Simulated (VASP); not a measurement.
# LiTiCl3 (P4/mmm) in VASP: notebook

LiTiCl3 is run at these levels: LDA, PBEsol; tasks: single point.

Program: VASP 6.6.1. These are calculated values, not measurements. Logs are shortened: lines on timing, memory, paths and dates and some standing lists are left out, and cuts for length are marked.

## (1) The cell of the first run

It takes space group P4/mmm (No. 123, tetragonal). The conventional cell has a = 5.059 Å, b = 5.059 Å, c = 4.860 Å, α = 90.00°, β = 90.00°, γ = 90.00°. Within 3.3 Å of Li (site symmetry 4/mmm) lie 4 Cl at 2.53 Å. Within 3.2 Å of Ti (site symmetry 4/mmm) lie 6 Cl at 2.43 to 2.53 Å. Cl (site symmetry mmm) has 2 Li at 2.53 Å and 2 Ti at 2.53 Å within 3.3 Å. Cl (site symmetry 4/mmm) has 2 Ti at 2.43 Å within 3.2 Å.

## (2) Single point, LDA

File INCAR:

```
SYSTEM = LiTiCl3
PREC = Accurate
ENCUT = 750
EDIFF = 1E-6
ISMEAR = -1
SIGMA = 0.15
LREAL = .False.
LASPH = .True.
NELM = 120
ALGO = Normal
ISIF = 2
LWAVE = .False.
LCHARG = .False.
NBANDS = 26
GGA_COMPAT = .False.
```

File KPOINTS:

```
Automatic mesh
0
Gamma
  5 5 5
  0 0 0
```

File POSCAR:

```
LiTiCl3
1.0
    5.0591800000      0.0000000000      0.0000000000
    0.0000000000      5.0591800000      0.0000000000
    0.0000000000      0.0000000000      4.8603250000
Li Ti Cl
1 1 3
Direct
    0.5000000000      0.5000000000      0.5000000000
    0.0000000000      0.0000000000      0.5000000000
    0.0000000000      0.5000000000      0.5000000000
    0.5000000000      0.0000000000      0.5000000000
    0.0000000000      0.0000000000      0.0000000000
```

Potentials or basis: VASP PAW LDA potentials, release 64 (Li_sv, Ti_sv, Cl).

Run with:

```bash
cat potpaw_LDA.64/Li_sv/POTCAR potpaw_LDA.64/Ti_sv/POTCAR potpaw_LDA.64/Cl/POTCAR > POTCAR
mpirun -np 1 vasp_std > vasp.out
```

OUTCAR:

```text
SYSTEM = LiTiCl3
   PREC = Accurate
   ENCUT = 750
   EDIFF = 1E-6
   ISMEAR = -1
   LREAL = .False.
   LASPH = .True.
   NELM = 120
   ISIF = 2

 ion  position               nearest neighbor table
   1  0.500  0.500  0.500-   3 2.53   4 2.53   4 2.53   3 2.53
   2  0.000  0.000  0.500-   5 2.43   5 2.43   3 2.53   4 2.53   3 2.53   4 2.53
   3  0.000  0.500  0.500-   1 2.53   2 2.53   2 2.53   1 2.53
   4  0.500  0.000  0.500-   1 2.53   2 2.53   1 2.53   2 2.53
   5  0.000  0.000  0.000-   2 2.43   2 2.43

  LATTYP: Found a simple tetragonal cell.
 ALAT       =     5.0591800000
 C/A-ratio  =     0.9606942232

  Lattice vectors:

 A1 = (   5.0591800000,   0.0000000000,   0.0000000000)
 A2 = (   0.0000000000,   5.0591800000,   0.0000000000)
 A3 = (   0.0000000000,   0.0000000000,   4.8603250000)

Analysis of symmetry for initial positions (statically):
=====================================================================
 Subroutine PRICEL returns:
 Original cell was already a primitive cell.

 Routine SETGRP: Setting up the symmetry group for a
 simple tetragonal supercell.

 Subroutine GETGRP returns: Found 16 space group operations
 (whereof 16 operations were pure point group operations)
 out of a pool of 16 trial point group operations.

The static configuration has the point symmetry D_4h.

Analysis of symmetry for dynamics (positions and initial velocities):
=====================================================================
 Subroutine PRICEL returns:
 Original cell was already a primitive cell.

 Routine SETGRP: Setting up the symmetry group for a
 simple tetragonal supercell.

 Subroutine GETGRP returns: Found 16 space group operations
 (whereof 16 operations were pure point group operations)
 out of a pool of 16 trial point group operations.

The dynamic configuration has the point symmetry D_4h.

 Subroutine INISYM returns: Found 16 space group operations
 (whereof 16 operations are pure point group operations),
 and found     1 'primitive' translations

----------------------------------------------------------------------------------------

                                     Primitive cell

  volume of cell :     124.4015

  direct lattice vectors                    reciprocal lattice vectors
     5.059180000  0.000000000  0.000000000     0.197660490  0.000000000  0.000000000
     0.000000000  5.059180000  0.000000000     0.000000000  0.197660490  0.000000000
     0.000000000  0.000000000  4.860325000     0.000000000  0.000000000  0.205747558

  length of vectors
     5.059180000  5.059180000  4.860325000     0.197660490  0.197660490  0.205747558

  position of ions in fractional coordinates (direct lattice)
     0.500000000  0.500000000  0.500000000
     0.000000000  0.000000000  0.500000000
     0.000000000  0.500000000  0.500000000
     0.500000000  0.000000000  0.500000000
     0.000000000  0.000000000  0.000000000

  ion indices of the primitive-cell ions
   primitive index   ion index
                 1           1
                 2           2
                 3           3
                 4           4
                 5           5

----------------------------------------------------------------------------------------

 KPOINTS: Automatic mesh

Automatic generation of k-mesh.
 Grid dimensions read from file:
 generate k-points for:    5    5    5

 Generating k-lattice:

  Cartesian coordinates                     Fractional coordinates (reciprocal lattice)
     0.039532098  0.000000000  0.000000000     0.200000000  0.000000000  0.000000000
     0.000000000  0.039532098  0.000000000     0.000000000  0.200000000  0.000000000
     0.000000000  0.000000000  0.041149512     0.000000000  0.000000000  0.200000000

  Length of vectors
     0.039532098  0.039532098  0.041149512

  Shift w.r.t. Gamma in fractional coordinates (k-lattice)
     0.000000000  0.000000000  0.000000000

 Subroutine IBZKPT returns following result:
 ===========================================

 Found     18 irreducible k-points:

 Following reciprocal coordinates:
            Coordinates               Weight
  0.000000  0.000000  0.000000      1.000000
  0.200000  0.000000  0.000000      4.000000
  0.400000  0.000000  0.000000      4.000000
  0.200000  0.200000  0.000000      4.000000
  0.400000  0.200000  0.000000      8.000000
  0.400000  0.400000  0.000000      4.000000
[... 10 lines left out ...]
  0.400000  0.200000  0.400000     16.000000
  0.400000  0.400000  0.400000      8.000000
   k-points           NKPTS =     18   k-points in BZ     NKDIM =     18   number of bands    NBANDS=     26
   number of dos      NEDOS =    301   number of ions     NIONS =      5
   total plane-waves  NPLWV = 110592
   dimension x,y,z NGX =    48 NGY =   48 NGZ =   48
   dimension x,y,z NGXF=    96 NGYF=   96 NGZF=   96
   ions per type =               1   1   3
   NGX,Y,Z   is equivalent  to a cutoff of  15.77, 15.77, 16.42 a.u.
   NGXF,Y,Z  is equivalent  to a cutoff of  31.55, 31.55, 32.84 a.u.
 SYSTEM =  LiTiCl3
   PREC   = accura    normal or accurate (medium, high low for compatibility)
   ISTART =      0    job   : 0-new  1-cont  2-samecut
   ICHARG =      2    charge: 1-file 2-atom 10-const
   ISPIN  =      1    spin polarized calculation?
   LNONCOLLINEAR =      F non collinear calculations
   LSORBIT =      F    spin-orbit coupling
   LASPH  =      T    aspherical Exc in radial PAW
   ENCUT  =  750.0 eV  55.12 Ry    7.42 a.u.  11.30 11.30 10.85*2*pi/ulx,y,z
   NELM   =    120;   NELMIN=  2; NELMDL= -5     # of ELM steps
   EDIFF  = 0.1E-05   stopping-criterion for ELM
   LREAL  =      F    real-space projection
   EDIFFG = 0.1E-04   stopping-criterion for IOM
   NSW    =      0    number of steps for IOM
   IBRION =     -1    ionic relax: 0-MD 1-quasi-New 2-CG
   NFREE  =      0    steps in history (QN), initial steepest desc. (CG)
   ISIF   =      2    stress and relaxation
   ISYM   =      2    0-nonsym 1-usesym 2-fastsym
   POTIM  = 0.5000    time-step for ionic-motion
   TEBEG  =    0.0;   TEEND  =   0.0 temperature during run
   PSTRESS=    0.0 pullay stress
   NELECT =      36.0000    total number of electrons
   NUPDOWN=      -1.0000    fix difference up-down
   EMIN   =  10.00;   EMAX   =-10.00  energy-range for DOS
   EFERMI =   0.00;   METHOD = LEGACY
   ISMEAR =    -1;   SIGMA  =   0.15  broadening in eV -4-tet -1-fermi 0-gaus
   EFERMI_NEDOS =   21; number of points for ismear=-14 and -15
   IALGO  =     38    algorithm
   IMIX   =      4    mixing-type and parameters
     AMIX     =   0.40;   BMIX     =  1.00
     AMIX_MAG =   1.60;   BMIX_MAG =  1.00
  volume/ion in A,a.u.               =      24.88       167.90
  Fermi-wavevector in a.u.,A,eV,Ry     =   1.082847  2.046284 15.953618  1.172558
  Thomas-Fermi vector in A             =   2.218899
   LORBIT       =      0    0 simple, 1 ext, 2 COOP (PROOUT), +10 PAW based schemes
   GGA     = CA    functional components
   LHFCALC =     F    Hartree Fock is set to
   AEXX    =    0.0000 exact exchange contribution
   IVDW    =     0    specifies the selected vdW correction
   LEPSILON=     F    determine dielectric tensor
   LRPA    =     F    only Hartree local field effects (RPA)
 non-spin polarized calculation
  energy-cutoff  :      750.00
  volume of cell :      124.40
 maximum number of plane-waves:      5831
 NGX is ok and might be reduce to    48
   NGX = 23   NGY = 23   NGZ = 21

 number of electron      36.0000002 magnetization

 Free energy of the ion-electron system (eV)
  ---------------------------------------------------
  ext. energy  EPLUGINS =         0.00000000
  ---------------------------------------------------
  free energy    TOTEN  =       -24.25772165 eV

  energy without entropy =      -23.92744795  energy(sigma->0) =      -24.09258480

 E-fermi :   3.6648     XC(G=0):  -8.2586

 val. band max:        3.6588877858   @ k =   0.2000   0.2000   0.2000
 cond. band min:       3.6724694268   @ k =   0.4000   0.2000   0.2000
 fundamental gap:      0.0135816410
 Fermi energy:         3.6647914936

 k-point     1 :       0.0000    0.0000    0.0000
  band No.  band energies     occupation
      1     -53.5285      2.00000
      2     -43.9382      2.00000
      3     -30.2836      2.00000
      4     -30.2019      2.00000
      5     -30.2019      2.00000
      6     -14.0645      2.00000
[... 18 lines left out ...]
     25       8.2658      0.00000
     26       8.9090      0.00000

 k-point     2 :       0.2000    0.0000    0.0000
  band No.  band energies     occupation
      1     -53.5285      2.00000
      2     -43.9382      2.00000
      3     -30.2835      2.00000
      4     -30.2036      2.00000
      5     -30.2019      2.00000
      6     -13.9972      2.00000
[... 18 lines left out ...]
     25       8.4105      0.00000
     26       8.6598      0.00000

 k-point     3 :       0.4000    0.0000    0.0000
  band No.  band energies     occupation
      1     -53.5285      2.00000
      2     -43.9381      2.00000
      3     -30.2835      2.00000
      4     -30.2062      2.00000
      5     -30.2018      2.00000
      6     -13.8571      2.00000
[... 18 lines left out ...]
     25       8.1179      0.00000
     26       8.7891      0.00000

 k-point     4 :       0.2000    0.2000    0.0000
  band No.  band energies     occupation
      1     -53.5285      2.00000
      2     -43.9381      2.00000
      3     -30.2835      2.00000
      4     -30.2035      2.00000
      5     -30.2035      2.00000
      6     -13.9313      2.00000
[... 18 lines left out ...]
     25       8.1725      0.00000
     26       8.6115      0.00000
[... 322 lines left out ...]
      1     -53.5284      2.00000
      2     -43.9381      2.00000
      3     -30.2905      2.00000
      4     -30.2034      2.00000
      5     -30.2034      2.00000
      6     -13.8522      2.00000
[... 18 lines left out ...]
     25       8.6962      0.00000
     26       9.3033      0.00000

 k-point    17 :       0.4000    0.2000    0.4000
  band No.  band energies     occupation
      1     -53.5283      2.00000
      2     -43.9381      2.00000
      3     -30.2904      2.00000
      4     -30.2061      2.00000
      5     -30.2034      2.00000
      6     -13.7352      2.00000
[... 18 lines left out ...]
     25       8.2537      0.00000
     26       8.6637      0.00000

 k-point    18 :       0.4000    0.4000    0.4000
  band No.  band energies     occupation
      1     -53.5283      2.00000
      2     -43.9381      2.00000
      3     -30.2904      2.00000
      4     -30.2060      2.00000
      5     -30.2060      2.00000
      6     -13.6472      2.00000
[... 18 lines left out ...]
     25       7.3250      0.00000
     26       8.4673      0.00000

------------------------ aborting loop because EDIFF is reached ----------------------------------------

  FORCE on cell =-STRESS in cart. coord.  units (eV):
  Direction    XX          YY          ZZ          XY          YZ          ZX
  --------------------------------------------------------------------------------------
  -------------------------------------------------------------------------------------
  Total       -3.6017208     -3.6017208     -2.8214857      0.0000000      0.0000000     -0.0000000
  in kB      -46.3868679    -46.3868679    -36.3381538      0.0000000      0.0000000     -0.0000000
  external PRESSURE =     -43.0372965 kB  Pullay stress =       0.0000000 kB

 VOLUME and BASIS-vectors are now :
 -----------------------------------------------------------------------------
  energy-cutoff  :      750.00
  volume of cell :      124.40
      direct lattice vectors                 reciprocal lattice vectors
     5.059180000  0.000000000  0.000000000     0.197660490  0.000000000  0.000000000
     0.000000000  5.059180000  0.000000000     0.000000000  0.197660490  0.000000000
     0.000000000  0.000000000  4.860325000     0.000000000  0.000000000  0.205747558

 POSITION                                       TOTAL-FORCE (eV/Angst)
 -----------------------------------------------------------------------------------
      2.52959      2.52959      2.43016         0.000000      0.000000      0.000000
      0.00000      0.00000      2.43016         0.000000      0.000000      0.000000
      0.00000      2.52959      2.43016         0.000000      0.000000      0.000000
      2.52959      0.00000      2.43016         0.000000      0.000000      0.000000
      0.00000      0.00000      0.00000         0.000000      0.000000      0.000000
 -----------------------------------------------------------------------------------
    total drift:                                0.000000      0.000000     -0.000000

  FREE ENERGIE OF THE ION-ELECTRON SYSTEM (eV)
  ---------------------------------------------------
  free  energy   TOTEN  =       -24.2577216495 eV

  energy  without entropy=      -23.9274479451  energy(sigma->0) =      -24.09258480
```

Wall time 79 s (1 thread of Intel Xeon Platinum 8259CL at 2.50GHz (Skylake/Cascade Lake), shared host); peak memory 0.31 GiB.

Results:

- Free energy: -24.2577 eV
- Pressure: -4.3 GPa
- Band gap on the k mesh: zero (bands 18 and 19 overlap by 1.18 eV)

Levels at points of the mesh, in eV from the Fermi level:
```tsv
k point	band 14	band 15	band 16	band 17	band 18	band 19	band 20	band 21	band 22	band 23
(0.00, 0.00, 0.00)	-4.83	-4.39	-4.16	-4.16	-0.73	-0.60	-0.60	0.26	0.32	0.94
```

Caveat: the cell stands under tension; semilocal functionals often make such compounds metallic where correlation or magnetic order opens a gap, which also shifts bond lengths.

## (3) Single point, PBEsol

File INCAR:

```
  PREC = Accurate
  ENCUT = 750
  EDIFF = 1E-6
  ISMEAR = -1
  SIGMA = 0.15
  LREAL = False
  LASPH = True
  NELM = 120
  ALGO = Normal
  ISIF = 2
  LWAVE = False
  LCHARG = False
  GGA = PS
  NBANDS = 26
  GGA_COMPAT = False
```

File KPOINTS:

```
regular mesh
0
Gamma
  5 5 5
```

POSCAR is that of step 2.

Potentials or basis: VASP PAW PBE potentials, release 64 (Li_sv, Ti_sv, Cl).

Run with:

```bash
cat potpaw_PBE.64/Li_sv/POTCAR potpaw_PBE.64/Ti_sv/POTCAR potpaw_PBE.64/Cl/POTCAR > POTCAR
mpirun -np 1 vasp_std > vasp.out
```

OUTCAR:

```text
PREC = Accurate
   ENCUT = 750
   EDIFF = 1E-6
   ISMEAR = -1
   LREAL = False
   LASPH = True
   NELM = 120
   ISIF = 2
   GGA = PS

 ion  position               nearest neighbor table
   1  0.500  0.500  0.500-   3 2.53   4 2.53   4 2.53   3 2.53
   2  0.000  0.000  0.500-   5 2.43   5 2.43   3 2.53   4 2.53   3 2.53   4 2.53
   3  0.000  0.500  0.500-   1 2.53   2 2.53   2 2.53   1 2.53
   4  0.500  0.000  0.500-   1 2.53   2 2.53   1 2.53   2 2.53
   5  0.000  0.000  0.000-   2 2.43   2 2.43
[... 717 lines left out ...]
  --------------------------------------------------------------------------------------
  -------------------------------------------------------------------------------------
  Total       -2.2651365     -2.2651365     -1.5691577      0.0000000     -0.0000000      0.0000000
  in kB      -29.1728860    -29.1728860    -20.2093158      0.0000000     -0.0000000      0.0000000
  external PRESSURE =     -26.1850293 kB  Pullay stress =       0.0000000 kB

 VOLUME and BASIS-vectors are now :
 -----------------------------------------------------------------------------
  energy-cutoff  :      750.00
  volume of cell :      124.40
      direct lattice vectors                 reciprocal lattice vectors
     5.059180000  0.000000000  0.000000000     0.197660490  0.000000000  0.000000000
     0.000000000  5.059180000  0.000000000     0.000000000  0.197660490  0.000000000
     0.000000000  0.000000000  4.860325000     0.000000000  0.000000000  0.205747558

 POSITION                                       TOTAL-FORCE (eV/Angst)
 -----------------------------------------------------------------------------------
      2.52959      2.52959      2.43016         0.000000      0.000000      0.000000
      0.00000      0.00000      2.43016         0.000000      0.000000      0.000000
      0.00000      2.52959      2.43016         0.000000      0.000000      0.000000
      2.52959      0.00000      2.43016         0.000000      0.000000      0.000000
      0.00000      0.00000      0.00000         0.000000      0.000000      0.000000
 -----------------------------------------------------------------------------------
    total drift:                                0.000000      0.000000     -0.000000

  FREE ENERGIE OF THE ION-ELECTRON SYSTEM (eV)
  ---------------------------------------------------
  free  energy   TOTEN  =       -23.1042401109 eV

  energy  without entropy=      -22.7773564340  energy(sigma->0) =      -22.94079827
```

stdout:

```text
POSCAR found type information on POSCAR LiTiCl
 POSCAR found :  3 types and       5 ions
 scaLAPACK will be used
 -----------------------------------------------------------------------------
|                                                                             |
|                                                                             |
|     You enforced a specific xc type in the INCAR file but a different       |
|     I HOPE YOU KNOW WHAT YOU ARE DOING!                                     |
|                                                                             |
 -----------------------------------------------------------------------------

 LDA part: xc-table for (Slater+PW92), standard interpolation
 POSCAR, INCAR and KPOINTS ok, starting setup
 FFT: planning ... GRIDC
 FFT: planning ... GRID_SOFT
 FFT: planning ... GRID
 WAVECAR not read
 entering main loop
```

It took 85 s on 1 thread of Intel Xeon Platinum 8259CL at 2.50GHz (Skylake/Cascade Lake), shared host; peak memory 0.37 GiB.

What came out:

```yaml
Free_energy: -23.1042 eV
Pressure: -2.6 GPa
Band_gap_on_the_k_mesh: zero (bands 18 and 19 overlap by 1.17 eV)
```

Stress tensor (GPa, compression positive):
```
-2.92  0.00  0.00
 0.00 -2.92  0.00
 0.00  0.00 -2.02
```

Levels at points of the mesh, in eV from the Fermi level:
```csv
k point,band 16,band 17,band 18,band 19,band 20,band 21
"(0.00, 0.00, 0.00)",-4.24,-4.24,-0.73,-0.59,-0.59,0.30
```

Caveat: the PAW data sets were made with another functional, which shifts forces and pressure a little; semilocal functionals often make such compounds metallic where correlation or magnetic order opens a gap, which also shifts bond lengths.
